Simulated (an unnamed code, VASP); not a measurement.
# Cross-check of WS2 (Tungstenite) between VASP and the unnamed code, part 2 of 3

Aim: how closely do two programs agree when they are given the same cell, functional and k mesh? The cell is taken from a series of VASP runs on this material, whose earlier steps may have relaxed, scaled or displaced it; both programs get it as it stands.

VASP 6.6.1 and the unnamed code.

So far: Set-up; the unnamed code: zone-centre phonons, LDA.

## 3. VASP: zone-centre phonons, LDA

Level of this step: LDA, no spin polarisation; plane waves and PAW (W, S) (VASP).

The same cell, functional (in two slightly different forms) and mesh now go to VASP, with its own data sets and cutoff.

Lines of VASP's logs that name or quote its potential files are left out.

The input, INCAR:

```
SYSTEM = WS2
PREC = Accurate
ENCUT = 450
EDIFF = 1E-08
NELM = 100
ISMEAR = 0
SIGMA = 0.03
LREAL = .FALSE.
ALGO = Normal
GGA = CA
NBANDS = 15
LASPH = .TRUE.
LORBIT = 11
LWAVE = .FALSE.
LCHARG = .FALSE.
KPAR = 4
IBRION = 8
LEPSILON = .TRUE.
LPEAD = .TRUE.
ISIF = 2
```

The input, POSCAR:

```
WS2
1.0
    1.5790000000      0.9116360751      6.1633333333
   -1.5790000000      0.9116360751      6.1633333333
    0.0000000000     -1.8232721501      6.1633333333
W S
1 2
Direct
    0.9993329089      0.9993329089      0.9993329089
    0.5820875814      0.5820875814      0.5820875814
    0.7498795098      0.7498795098      0.7498795098
```

The input, KPOINTS:

```
Automatic mesh
0
Gamma
12 12 12
0 0 0
```

The projector-augmented-wave data sets are W and S (LDA family, release 64).

On the command line:

```bash
mpirun -np 4 vasp_std
```

Log:

```text
[banner, memory and clock lines left out]
running    4 mpi-ranks, on    1 nodes
 distrk:  each k-point on    1 cores,    4 groups
 distr:  one band on    1 cores,    1 groups

 POSCAR found type information on POSCAR W S
 POSCAR found :  2 types and       3 ions
 LDA part: xc-table for (Slater(with rela. corr.)+CA(PZ))
 , standard interpolation
 POSCAR, INCAR and KPOINTS ok, starting setup
 FFT: planning ... GRIDC
 FFT: planning ... GRID_SOFT
 FFT: planning ... GRID
 WAVECAR not read
 entering main loop
       N       E                     dE             d eps       ncg     rms          rms(c)
DAV:   1     0.666205168690E+02    0.66621E+02   -0.73889E+03  5726   0.929E+02
DAV:   2    -0.231813738082E+02   -0.89802E+02   -0.84593E+02  7479   0.205E+02
DAV:   3    -0.276636589268E+02   -0.44823E+01   -0.44515E+01  7511   0.470E+01
DAV:   4    -0.277154839471E+02   -0.51825E-01   -0.51803E-01  7308   0.558E+00
DAV:   5    -0.277164856653E+02   -0.10017E-02   -0.10017E-02  7826   0.752E-01    0.288E+01
DAV:   6    -0.265480896791E+02    0.11684E+01   -0.29521E+00  7728   0.123E+01    0.123E+01
DAV:   7    -0.263886880755E+02    0.15940E+00   -0.86756E-01  6174   0.750E+00    0.670E+00
DAV:   8    -0.263290236926E+02    0.59664E-01   -0.13597E-01  7252   0.306E+00    0.933E-01
DAV:   9    -0.263273213138E+02    0.17024E-02   -0.15348E-02  7161   0.927E-01    0.480E-01
DAV:  10    -0.263265726365E+02    0.74868E-03   -0.58166E-03  7371   0.476E-01    0.174E-01
DAV:  11    -0.263264989601E+02    0.73676E-04   -0.61007E-04  7273   0.173E-01    0.542E-02
DAV:  12    -0.263264965907E+02    0.23694E-05   -0.15537E-05  7749   0.330E-02    0.403E-02
DAV:  13    -0.263264954766E+02    0.11141E-05   -0.14577E-05  7364   0.231E-02    0.130E-02
DAV:  14    -0.263264954241E+02    0.52584E-07   -0.10076E-06  7546   0.705E-03    0.693E-03
DAV:  15    -0.263264954224E+02    0.17019E-08   -0.50075E-08  7539   0.154E-03
   1 F= -.26326495E+02 E0= -.26326495E+02  d E =-.585744E-23
 Linear response reoptimize wavefunctions to high precision
DAV:   1    -0.263264954213E+02    0.10432E-08   -0.73875E-08  7273   0.155E-03
DAV:   2    -0.263264954218E+02   -0.52910E-09   -0.53365E-09  7343   0.489E-04
DAV:   3    -0.263264954218E+02    0.16826E-10   -0.30532E-11  4354   0.431E-05
 Linear response to external field (no local field effect), progress :
  Direction:   1
       N       E                     dE             d eps       ncg     rms          rms(c)
RMM:   1    -0.200373214397E+01   -0.20037E+01   -0.12233E+01  5367   0.636E+00
RMM:   2    -0.206676902737E+01   -0.63037E-01   -0.51554E-02  5103   0.118E+00
RMM:   3    -0.206803360429E+01   -0.12646E-02   -0.10935E-03  5103   0.158E-01
RMM:   4    -0.206806352032E+01   -0.29916E-04   -0.45450E-05  5103   0.278E-02
RMM:   5    -0.206806457623E+01   -0.10559E-05   -0.16550E-06  5095   0.530E-03
RMM:   6    -0.206806462574E+01   -0.49509E-07   -0.80382E-08  4381   0.106E-03
RMM:   7    -0.206806462887E+01   -0.31254E-08   -0.50360E-10  2622   0.230E-04
 change of polarisation eV/A/(eV/A) component  1 :     4.136    -0.296     0.043
 dielectric tensor                  component  1 :    15.060    -1.006     0.145
 Linear response to external field (no local field effect), progress :
  Direction:   2
       N       E                     dE             d eps       ncg     rms          rms(c)
RMM:   1    -0.190212613341E+01   -0.19021E+01   -0.11557E+01  5405   0.629E+00
RMM:   2    -0.196398818219E+01   -0.61862E-01   -0.47433E-02  5103   0.115E+00
RMM:   3    -0.196516314207E+01   -0.11750E-02   -0.10326E-03  5103   0.156E-01
RMM:   4    -0.196518961013E+01   -0.26468E-04   -0.43667E-05  5103   0.273E-02
RMM:   5    -0.196519052884E+01   -0.91871E-06   -0.19351E-06  5103   0.518E-03
RMM:   6    -0.196519054986E+01   -0.21021E-07   -0.16819E-07  4456   0.104E-03
RMM:   7    -0.196519054622E+01    0.36386E-08   -0.24382E-08  2638   0.224E-04
 change of polarisation eV/A/(eV/A) component  2 :    -0.314     3.930    -0.024
 dielectric tensor                  component  2 :    -1.067    14.361    -0.081
 Linear response to external field (no local field effect), progress :
  Direction:   3
       N       E                     dE             d eps       ncg     rms          rms(c)
RMM:   1    -0.115982300917E+01   -0.11598E+01   -0.53683E+00  5387   0.586E+00
RMM:   2    -0.122240235435E+01   -0.62579E-01   -0.28196E-02  5103   0.107E+00
RMM:   3    -0.122300342048E+01   -0.60107E-03   -0.61820E-04  5103   0.132E-01
RMM:   4    -0.122302160215E+01   -0.18182E-04   -0.22056E-05  5103   0.228E-02
RMM:   5    -0.122302217435E+01   -0.57220E-06   -0.73114E-07  5103   0.414E-03
RMM:   6    -0.122302220042E+01   -0.26068E-07   -0.34143E-08  4422   0.796E-04
RMM:   7    -0.122302220193E+01   -0.15147E-08    0.61351E-09  2776   0.165E-04
 change of polarisation eV/A/(eV/A) component  3 :     0.043    -0.024     2.446
 dielectric tensor                  component  3 :     0.145    -0.081     9.315
[...]
RMM:   9    -0.814234359089E+00   -0.51518E-04    0.31529E-06 10295   0.578E-03    0.189E-03
RMM:  10    -0.814314010059E+00   -0.79651E-04    0.24826E-07 10469   0.189E-03    0.214E-03
RMM:  11    -0.814320750701E+00   -0.67406E-05   -0.60120E-07 10844   0.558E-04    0.126E-04
RMM:  12    -0.814322211847E+00   -0.14611E-05    0.46145E-07  9801   0.125E-04    0.967E-05
[...]
RMM:  12    -0.136773718781E+00   -0.49675E-07   -0.30147E-08 10130   0.157E-05    0.491E-06
RMM:  13    -0.136773708024E+00    0.10757E-07   -0.19847E-08  9863   0.722E-06    0.678E-07
RMM:  14    -0.136773710614E+00   -0.25906E-08   -0.78750E-09  6652   0.504E-06    0.993E-08
 first order change of Fermi-energy   0.85028E-02
 force on displaced ion       1 direction 3 :   0.000  -0.000 -33.074
 Born effective charge ion    1 direction 3 :   0.000  -0.000  -0.552
 Linear response progress:
  Degree of freedom:   3/  6
       N       E                     dE             d eps       ncg     rms          rms(c)
RMM:   1    -0.937479606905E-01   -0.93748E-01    0.43070E-03 61418   0.207E+00
RMM:   2    -0.922334625099E-01    0.15145E-02   -0.18699E-03 40722   0.333E-01    0.131E-01
RMM:   3    -0.924458715610E-01   -0.21241E-03   -0.96894E-05 43059   0.590E-02    0.757E-02
RMM:   4    -0.927521013262E-01   -0.30623E-03   -0.77724E-05 42803   0.461E-02    0.145E-02
RMM:   5    -0.926814977152E-01    0.70604E-04   -0.39020E-06 44393   0.110E-02    0.426E-03
RMM:   6    -0.926758914158E-01    0.56063E-05   -0.75351E-08 46090   0.180E-03    0.256E-03
RMM:   7    -0.926876788636E-01   -0.11787E-04   -0.13146E-07 43502   0.145E-03    0.364E-04
RMM:   8    -0.926853814697E-01    0.22974E-05   -0.37663E-07 46867   0.290E-04    0.246E-04
RMM:   9    -0.926843854189E-01    0.99605E-06   -0.17049E-07 45208   0.838E-05    0.514E-05
RMM:  10    -0.926844280790E-01   -0.42660E-07   -0.33137E-08 47681   0.210E-05    0.668E-06
RMM:  11    -0.926844503362E-01   -0.22257E-07   -0.51919E-09 46074   0.782E-06    0.230E-06
RMM:  12    -0.926844411534E-01    0.91829E-08    0.29563E-09 42221   0.555E-06    0.701E-07
 first order change of Fermi-energy  -0.15433E-04
 force on displaced ion       2 direction 1 : -10.825   0.001  -0.000
 Born effective charge ion    2 direction 1 :   0.334  -0.003   0.000
 Linear response progress:
  Degree of freedom:   4/  6
       N       E                     dE             d eps       ncg     rms          rms(c)
RMM:   1    -0.136733009059E+00   -0.13673E+00    0.15665E-02 13122   0.216E+00
RMM:   2    -0.132573940432E+00    0.41591E-02   -0.27164E-03  8964   0.379E-01    0.351E-01
RMM:   3    -0.132470995932E+00    0.10294E-03   -0.35430E-04  9449   0.107E-01    0.253E-01
RMM:   4    -0.132539673882E+00   -0.68678E-04   -0.12740E-04  9475   0.544E-02    0.942E-02
RMM:   5    -0.132618113693E+00   -0.78440E-04   -0.40693E-05  9406   0.346E-02    0.123E-02
RMM:   6    -0.132599879636E+00    0.18234E-04   -0.28441E-06  9631   0.952E-03    0.384E-03
RMM:   7    -0.132598147588E+00    0.17320E-05   -0.91467E-08  9980   0.226E-03    0.192E-03
RMM:   8    -0.132601647897E+00   -0.35003E-05    0.14249E-08  9764   0.739E-04    0.551E-04
RMM:   9    -0.132601127982E+00    0.51991E-06   -0.52528E-09  9861   0.237E-04    0.688E-05
RMM:  10    -0.132600858755E+00    0.26923E-06   -0.18569E-08 10313   0.723E-05    0.241E-05
RMM:  11    -0.132600896025E+00   -0.37270E-07   -0.93093E-08 10123   0.214E-05    0.962E-06
RMM:  12    -0.132600913128E+00   -0.17103E-07   -0.13764E-08 10112   0.104E-05    0.209E-06
RMM:  13    -0.132600917113E+00   -0.39851E-08   -0.53989E-09  8858   0.481E-06    0.106E-06
 first order change of Fermi-energy   0.82187E+01
 force on displaced ion       2 direction 3 :   0.000  -0.000 -18.764
 Born effective charge ion    2 direction 3 :   0.000   0.000   0.236
 Linear response progress:
  Degree of freedom:   5/  6
       N       E                     dE             d eps       ncg     rms          rms(c)
RMM:   1    -0.937544824879E-01   -0.93754E-01    0.42280E-03 61292   0.207E+00
RMM:   2    -0.922314900237E-01    0.15230E-02   -0.18752E-03 40896   0.332E-01    0.131E-01
RMM:   3    -0.924482326601E-01   -0.21674E-03   -0.95254E-05 43085   0.591E-02    0.756E-02
RMM:   4    -0.927567910513E-01   -0.30856E-03   -0.75926E-05 42731   0.462E-02    0.146E-02
RMM:   5    -0.926844661166E-01    0.72325E-04   -0.35388E-06 44491   0.111E-02    0.425E-03
RMM:   6    -0.926791353980E-01    0.53307E-05   -0.12928E-07 46102   0.178E-03    0.258E-03
RMM:   7    -0.926909504366E-01   -0.11815E-04   -0.24900E-07 43482   0.145E-03    0.363E-04
RMM:   8    -0.926885667051E-01    0.23837E-05   -0.46465E-07 46831   0.296E-04    0.245E-04
RMM:   9    -0.926875760187E-01    0.99069E-06   -0.15859E-07 45391   0.834E-05    0.441E-05
RMM:  10    -0.926876423446E-01   -0.66326E-07   -0.22924E-08 47632   0.200E-05    0.569E-06
RMM:  11    -0.926876560736E-01   -0.13729E-07    0.75257E-09 45607   0.657E-06    0.228E-06
RMM:  12    -0.926876417441E-01    0.14330E-07    0.67992E-09 41862   0.477E-06    0.580E-07
RMM:  13    -0.926876385336E-01    0.32104E-08    0.34166E-09 25409   0.344E-06    0.484E-07
 first order change of Fermi-energy  -0.79371E-05
 force on displaced ion       3 direction 1 : -10.833   0.000   0.000
 Born effective charge ion    3 direction 1 :   0.346  -0.003   0.000
 Linear response progress:
  Degree of freedom:   6/  6
       N       E                     dE             d eps       ncg     rms          rms(c)
RMM:   1    -0.136731080716E+00   -0.13673E+00    0.16385E-02 13139   0.216E+00
RMM:   2    -0.132593159943E+00    0.41379E-02   -0.26406E-03  8874   0.377E-01    0.352E-01
RMM:   3    -0.132492600895E+00    0.10056E-03   -0.34255E-04  9436   0.107E-01    0.253E-01
RMM:   4    -0.132561326962E+00   -0.68726E-04   -0.12794E-04  9472   0.542E-02    0.947E-02
RMM:   5    -0.132639890494E+00   -0.78564E-04   -0.37533E-05  9437   0.345E-02    0.124E-02
RMM:   6    -0.132622655602E+00    0.17235E-04   -0.23754E-06  9659   0.939E-03    0.384E-03
RMM:   7    -0.132620865960E+00    0.17896E-05   -0.15398E-07  9980   0.228E-03    0.190E-03
RMM:   8    -0.132624216888E+00   -0.33509E-05   -0.31947E-08  9790   0.723E-04    0.551E-04
RMM:   9    -0.132623789143E+00    0.42775E-06   -0.56922E-10  9840   0.234E-04    0.683E-05
RMM:  10    -0.132623541985E+00    0.24716E-06   -0.25511E-09 10352   0.703E-05    0.236E-05
RMM:  11    -0.132623568033E+00   -0.26047E-07   -0.72558E-08 10129   0.204E-05    0.950E-06
RMM:  12    -0.132623585862E+00   -0.17830E-07   -0.22575E-08 10166   0.105E-05    0.203E-06
RMM:  13    -0.132623591115E+00   -0.52525E-08   -0.16737E-08  8765   0.520E-06    0.988E-07
 first order change of Fermi-energy  -0.82269E+01
 force on displaced ion       3 direction 3 :   0.000  -0.000 -18.912
 Born effective charge ion    3 direction 3 :   0.000   0.000   0.316
 Born effective charges drift removed
 Linear response finished
```

Hardware: 4 MPI ranks of Intel Xeon 6975P-C (Granite Rapids), shared host.

(Part 2 of 3 ends here.)

[Lines on the potential files, build, host, timing and source positions are cut from VASP's logs without a mark.]

[Logs are printed without paths, hosts, clocks, repeated set-up lines and the standing remarks that a program may print on its own settings, such as how far it seeks lower states.]

[Hosts, paths, dates, database ids (printed as entryN), source tags and the programs' standing remarks are cut or masked in the printed files.]
